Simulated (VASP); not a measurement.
# Al16Pt8O (a cell with a defect) in VASP: further runs

The runs below take Al16Pt8O (a cell with a defect) through single point, relaxation of cell and atoms, with PBE.

Everything below comes from runs of VASP 6.6.1. Logs are shortened: lines on timing, memory, paths and dates and some standing lists are left out, and cuts for length are marked.

### 1 Starting point

The cell holds a defect, 25 atoms: a = 8.409 Å, b = 8.409 Å, c = 8.409 Å, α = 60.00°, β = 60.00°, γ = 60.00°.

### 2 Single point, PBE

INCAR

```
SYSTEM = Al16Pt8O
ALGO     = Fast           ! electronic algorithm
EDIFF    = 1E-6           ! SCF threshold, eV
ENCUT    = 520            ! plane-wave cutoff, eV
GGA      = PE             ! functional
ISIF     = 2              ! what is computed and relaxed
ISMEAR   = 0              ! smearing method
LASPH    = .TRUE.         ! aspherical terms in the spheres
LCHARG   = .FALSE.        ! write CHGCAR
LREAL    = Auto         
LWAVE    = .FALSE.        ! write WAVECAR
NBANDS   = 85             ! bands
NELM     = 100            ! most SCF steps
PREC     = Accurate       ! precision mode
SIGMA    = 0.1            ! smearing width, eV
```

KPOINTS

```
k-points
0
G
  3 3 3
  0 0 0
```

POSCAR

```
Al16Pt8O
1.0
    5.9464082371      0.0000000000      5.9464082371
    5.9464082371      5.9464082371      0.0000000000
    0.0000000000      5.9464082371      5.9464082371
Al Pt O
16 8 1
Direct
    0.1037093276      0.1043260024      0.1466004292
    0.1232691182      0.6299943345      0.1262685759
    0.6300077039      0.1232861874      0.1262473026
    0.6265297221      0.6264054454      0.1238965558
    0.1246056393      0.1245952129      0.6249663413
    0.1225291758      0.6284164072      0.6225151978
    0.6284341490      0.1225448995      0.6225063690
    0.6293154373      0.6292745723      0.6209609823
    0.3754093919      0.3753971155      0.3741637660
    0.3767181651      0.8699952633      0.3795397003
    0.8700108189      0.3767337207      0.3795259945
    0.8707262928      0.8706908092      0.3795470997
    0.3956578335      0.3963143642      0.8546317033
    0.3774599574      0.8715681456      0.8734793833
    0.8715878213      0.3774744199      0.8734588667
    0.8735972696      0.8734748428      0.8768284639
   -0.0005239297     -0.0005436055      0.5024028592
    0.0017132191      0.4982909652      0.4996319428
    0.4983027370      0.0017007746      0.4996329518
    0.4990119887      0.4989906313      0.4997191383
    0.0010128803      0.0009927001     -0.0022822180
   -0.0174886244      0.5174948267      0.0005372151
    0.5176740946     -0.0176727691      0.0005375514
    0.5005481261      0.5005262641      0.0013319805
    0.2502445915      0.2497590883      0.0166045613
```

Potentials or basis: VASP PAW PBE potentials, release 64 (Al, Pt, O).

Launch:

```bash
$ cat potpaw_PBE.64/Al/POTCAR potpaw_PBE.64/Pt/POTCAR potpaw_PBE.64/O/POTCAR > POTCAR
$ mpirun -np 1 vasp_std > vasp.out
```

OUTCAR:

```text
SYSTEM = Al16Pt8O
   EDIFF = 1E-6
   ENCUT = 520
   GGA = PE
   ISIF = 2
   ISMEAR = 0
   LASPH = .TRUE.
   LREAL = Auto
   NELM = 100
   PREC = Accurate

 ion  position               nearest neighbor table
   1  0.104  0.104  0.147-  25 1.74  21 2.45  17 2.45  12 2.77  22 2.84  23 2.84  11 3.01  15 3.01
                            10 3.02  14 3.02
   2  0.123  0.630  0.126-  21 2.55  18 2.56  24 2.59  22 2.60  12 2.94  14 2.95  16 2.97   9 2.97
                            11 3.01  13 3.01
   3  0.630  0.123  0.126-  21 2.55  19 2.56  24 2.59  23 2.61  12 2.94  15 2.95  16 2.97   9 2.97
                            10 3.01  13 3.02
   4  0.627  0.626  0.124-  23 2.44  22 2.45  24 2.57  20 2.58  16 2.94  11 2.97  10 2.97  15 2.97
                            14 2.97   9 2.99
   5  0.125  0.125  0.625-  21 2.56  17 2.56  18 2.57  19 2.57  10 2.97  11 2.97  14 2.98  15 2.98
                             9 2.98  16 2.99
   6  0.123  0.628  0.623-  17 2.55  18 2.57  20 2.59  22 2.60  12 2.94  10 2.95  16 2.97   9 2.98
                            15 2.98  13 3.01
   7  0.628  0.123  0.623-  17 2.55  19 2.57  20 2.58  23 2.60  12 2.94  11 2.95  16 2.97   9 2.98
                            14 2.98  13 3.02
   8  0.629  0.629  0.621-  18 2.56  19 2.56  24 2.61  20 2.62  13 2.77  12 2.87  11 2.94  10 2.94
                            15 2.94  14 2.94
   9  0.375  0.375  0.374-  20 2.56  24 2.56  18 2.57  19 2.57   3 2.97   2 2.97   7 2.98   6 2.98
[... 25 lines left out ...]
  22  0.983  0.517  0.001-  25 2.26  16 2.45   4 2.45   6 2.60  15 2.60   2 2.60  11 2.60  13 2.84
                             1 2.84
  23  0.518  0.982  0.001-  25 2.25   4 2.44  16 2.44   7 2.60  14 2.60  10 2.61   3 2.61   1 2.84
                            13 2.84
  24  0.501  0.501  0.001-  13 2.45  15 2.55  14 2.55   9 2.56   4 2.57   3 2.59   2 2.59   8 2.61

  25  0.250  0.250  0.017-   1 1.74  13 1.74  23 2.25  22 2.26

  LATTYP: Found a face centered cubic cell.
 ALAT       =    11.8928164742

  Lattice vectors:

 A1 = (   5.9464082371,   0.0000000000,   5.9464082371)
 A2 = (   5.9464082371,   5.9464082371,   0.0000000000)
 A3 = (   0.0000000000,   5.9464082371,   5.9464082371)

Analysis of symmetry for initial positions (statically):
=====================================================================
 Subroutine PRICEL returns:
 Original cell was already a primitive cell.

 Routine SETGRP: Setting up the symmetry group for a
 face centered cubic supercell.

 Subroutine GETGRP returns: Found  1 space group operations
 (whereof  1 operations were pure point group operations)
 out of a pool of 48 trial point group operations.

The static configuration has the point symmetry C_1 .

Analysis of symmetry for dynamics (positions and initial velocities):
=====================================================================
 Subroutine PRICEL returns:
 Original cell was already a primitive cell.

 Routine SETGRP: Setting up the symmetry group for a
 face centered cubic supercell.

 Subroutine GETGRP returns: Found  1 space group operations
 (whereof  1 operations were pure point group operations)
 out of a pool of 48 trial point group operations.

The dynamic configuration has the point symmetry C_1 .

 Subroutine INISYM returns: Found  1 space group operations
 (whereof  1 operations are pure point group operations),
 and found     1 'primitive' translations

----------------------------------------------------------------------------------------

                                     Primitive cell

  volume of cell :     420.5273

  direct lattice vectors                    reciprocal lattice vectors
     5.946408237  0.000000000  5.946408237     0.084084372 -0.084084372  0.084084372
     5.946408237  5.946408237  0.000000000     0.084084372  0.084084372 -0.084084372
     0.000000000  5.946408237  5.946408237    -0.084084372  0.084084372  0.084084372

  length of vectors
     8.409491176  8.409491176  8.409491176     0.145638404  0.145638404  0.145638404

[... 50 lines left out ...]
   NUPDOWN=      -1.0000    fix difference up-down
   EMIN   =  10.00;   EMAX   =-10.00  energy-range for DOS
   EFERMI =   0.00;   METHOD = LEGACY
   ISMEAR =     0;   SIGMA  =   0.10  broadening in eV -4-tet -1-fermi 0-gaus
   EFERMI_NEDOS =   21; number of points for ismear=-14 and -15
   IALGO  =     68    algorithm
   IMIX   =      4    mixing-type and parameters
     AMIX     =   0.40;   BMIX     =  1.00
     AMIX_MAG =   1.60;   BMIX_MAG =  1.00
  volume/ion in A,a.u.               =      16.82       113.51
  Fermi-wavevector in a.u.,A,eV,Ry     =   1.118180  2.113054 17.011724  1.250326
  Thomas-Fermi vector in A             =   2.254809
   LORBIT       =      0    0 simple, 1 ext, 2 COOP (PROOUT), +10 PAW based schemes
   GGA     = PE    functional components
   LHFCALC =     F    Hartree Fock is set to
   AEXX    =    0.0000 exact exchange contribution
   IVDW    =     0    specifies the selected vdW correction
   LEPSILON=     F    determine dielectric tensor
   LRPA    =     F    only Hartree local field effects (RPA)
 non-spin polarized calculation
 RMM-DIIS sequential band-by-band and
 Gauss-broadening in eV      SIGMA  =   0.10
  energy-cutoff  :      520.00
  volume of cell :      420.53
 maximum number of plane-waves:     11351
 NGX is ok and might be reduce to    64
   NGX = 31   NGY = 31   NGZ = 31

 number of electron     134.0000002 magnetization

 Free energy of the ion-electron system (eV)
  ---------------------------------------------------
  ext. energy  EPLUGINS =         0.00000000
  ---------------------------------------------------
  free energy    TOTEN  =      -136.49262318 eV

  energy without entropy =     -136.45815534  energy(sigma->0) =     -136.47538926

 E-fermi :   7.8360     XC(G=0): -10.6992

 val. band max:        7.7875861290   @ k =  -0.3333   0.3333   0.0000
 cond. band min:       7.8517466212   @ k =   0.3333   0.3333  -0.3333
 fundamental gap:      0.0641604922
 Fermi energy:         7.8359966555

 k-point     1 :       0.0000    0.0000    0.0000
  band No.  band energies     occupation
      1     -12.2629      2.00000
      2      -2.1924      2.00000
      3      -0.8405      2.00000
      4      -0.2449      2.00000
      5      -0.0340      2.00000
      6       0.2625      2.00000
[... 1137 lines left out ...]
     78      11.3796      0.00000
     79      11.4599      0.00000
 [bands above 79 left out]

------------------------ aborting loop because EDIFF is reached ----------------------------------------

  FORCE on cell =-STRESS in cart. coord.  units (eV):
  Direction    XX          YY          ZZ          XY          YZ          ZX
  --------------------------------------------------------------------------------------
  -------------------------------------------------------------------------------------
  Total        7.8479020      8.8317098      8.8317747     -0.0001027     -3.7554144      0.0000587
  in kB       29.8999178     33.6481515     33.6483989     -0.0003913    -14.3078471      0.0002236
  external PRESSURE =      32.3988228 kB  Pullay stress =       0.0000000 kB

 VOLUME and BASIS-vectors are now :
 -----------------------------------------------------------------------------
  energy-cutoff  :      520.00
  volume of cell :      420.53
      direct lattice vectors                 reciprocal lattice vectors
     5.946408237  0.000000000  5.946408237     0.084084372 -0.084084372  0.084084372
     5.946408237  5.946408237  0.000000000     0.084084372  0.084084372 -0.084084372
     0.000000000  5.946408237  5.946408237    -0.084084372  0.084084372  0.084084372

 POSITION                                       TOTAL-FORCE (eV/Angst)
 -----------------------------------------------------------------------------------
      1.23706      1.49211      1.48844        -0.018828     -0.000809     -0.001693
      4.47921      4.49705      1.48385         0.001090     -0.002957     -0.001132
      4.47939      1.48383      4.49700         0.001394     -0.001199     -0.002662
      7.45046      4.46160      4.46234        -0.002390     -0.002548     -0.002122
      1.48185      4.45720      4.45726         0.000913     -0.001948     -0.001774
      4.46543      7.43855      4.43034        -0.002807     -0.002177      0.002841
[... 17 lines left out ...]
      5.95280      2.98425      2.98438         0.005931      0.001375      0.001122
      2.97323      1.58391      1.58679         0.000013      0.028025      0.026013
 -----------------------------------------------------------------------------------
    total drift:                               -0.000160      0.005050      0.000270

  FREE ENERGIE OF THE ION-ELECTRON SYSTEM (eV)
  ---------------------------------------------------
  free  energy   TOTEN  =      -136.4926231800 eV

  energy  without entropy=     -136.4581553434  energy(sigma->0) =     -136.47538926
```

Run time: 28 min. Hardware: 1 thread of Intel Xeon Platinum 8375C at 2.90GHz (Ice Lake), shared host; peak memory 0.76 GiB.

Results:

| Quantity | Value |
| --- | --- |
| Free energy | -136.4926 eV |
| Pressure | 3.2 GPa |
| Largest force | 0.038 eV/Å |
| Band gap on the k mesh | none (metal or under the smearing width) |

Forces on the atoms (eV/Å):
```
Al  -0.019 -0.001 -0.002
Al   0.001 -0.003 -0.001
Al   0.001 -0.001 -0.003
Al  -0.002 -0.003 -0.002
Al   0.001 -0.002 -0.002
Al  -0.003 -0.002  0.003
Al  -0.003  0.003 -0.002
Al  -0.001 -0.001 -0.001
Al  -0.001 -0.002 -0.002
Al  -0.001 -0.001 -0.003
Al  -0.001 -0.003 -0.001
Al   0.001 -0.001 -0.001
Al   0.019 -0.001 -0.002
Al   0.003  0.003 -0.002
Al   0.003 -0.002  0.003
Al   0.002 -0.003 -0.002
Pt  -0.006  0.001  0.001
Pt   0.000 -0.003  0.000
Pt   0.000 -0.001 -0.003
Pt   0.000 -0.002 -0.001
Pt   0.000 -0.002 -0.001
Pt   0.000  0.001 -0.004
Pt   0.000 -0.004  0.001
Pt   0.006  0.001  0.001
O    0.000  0.028  0.026
```

Levels at points of the mesh, in eV from the Fermi level:
```csv
k point,band 63,band 64,band 65,band 66,band 67,band 68,band 69,band 70,band 71,band 72
"(0.00, 0.00, 0.00)",-1.14,-0.61,-0.59,0.90,0.95,0.96,0.97,1.03,1.06,1.88
```

Spin-orbit coupling is left out, which matters for the levels of Pt.

(Part 1 of 2 ends here.)
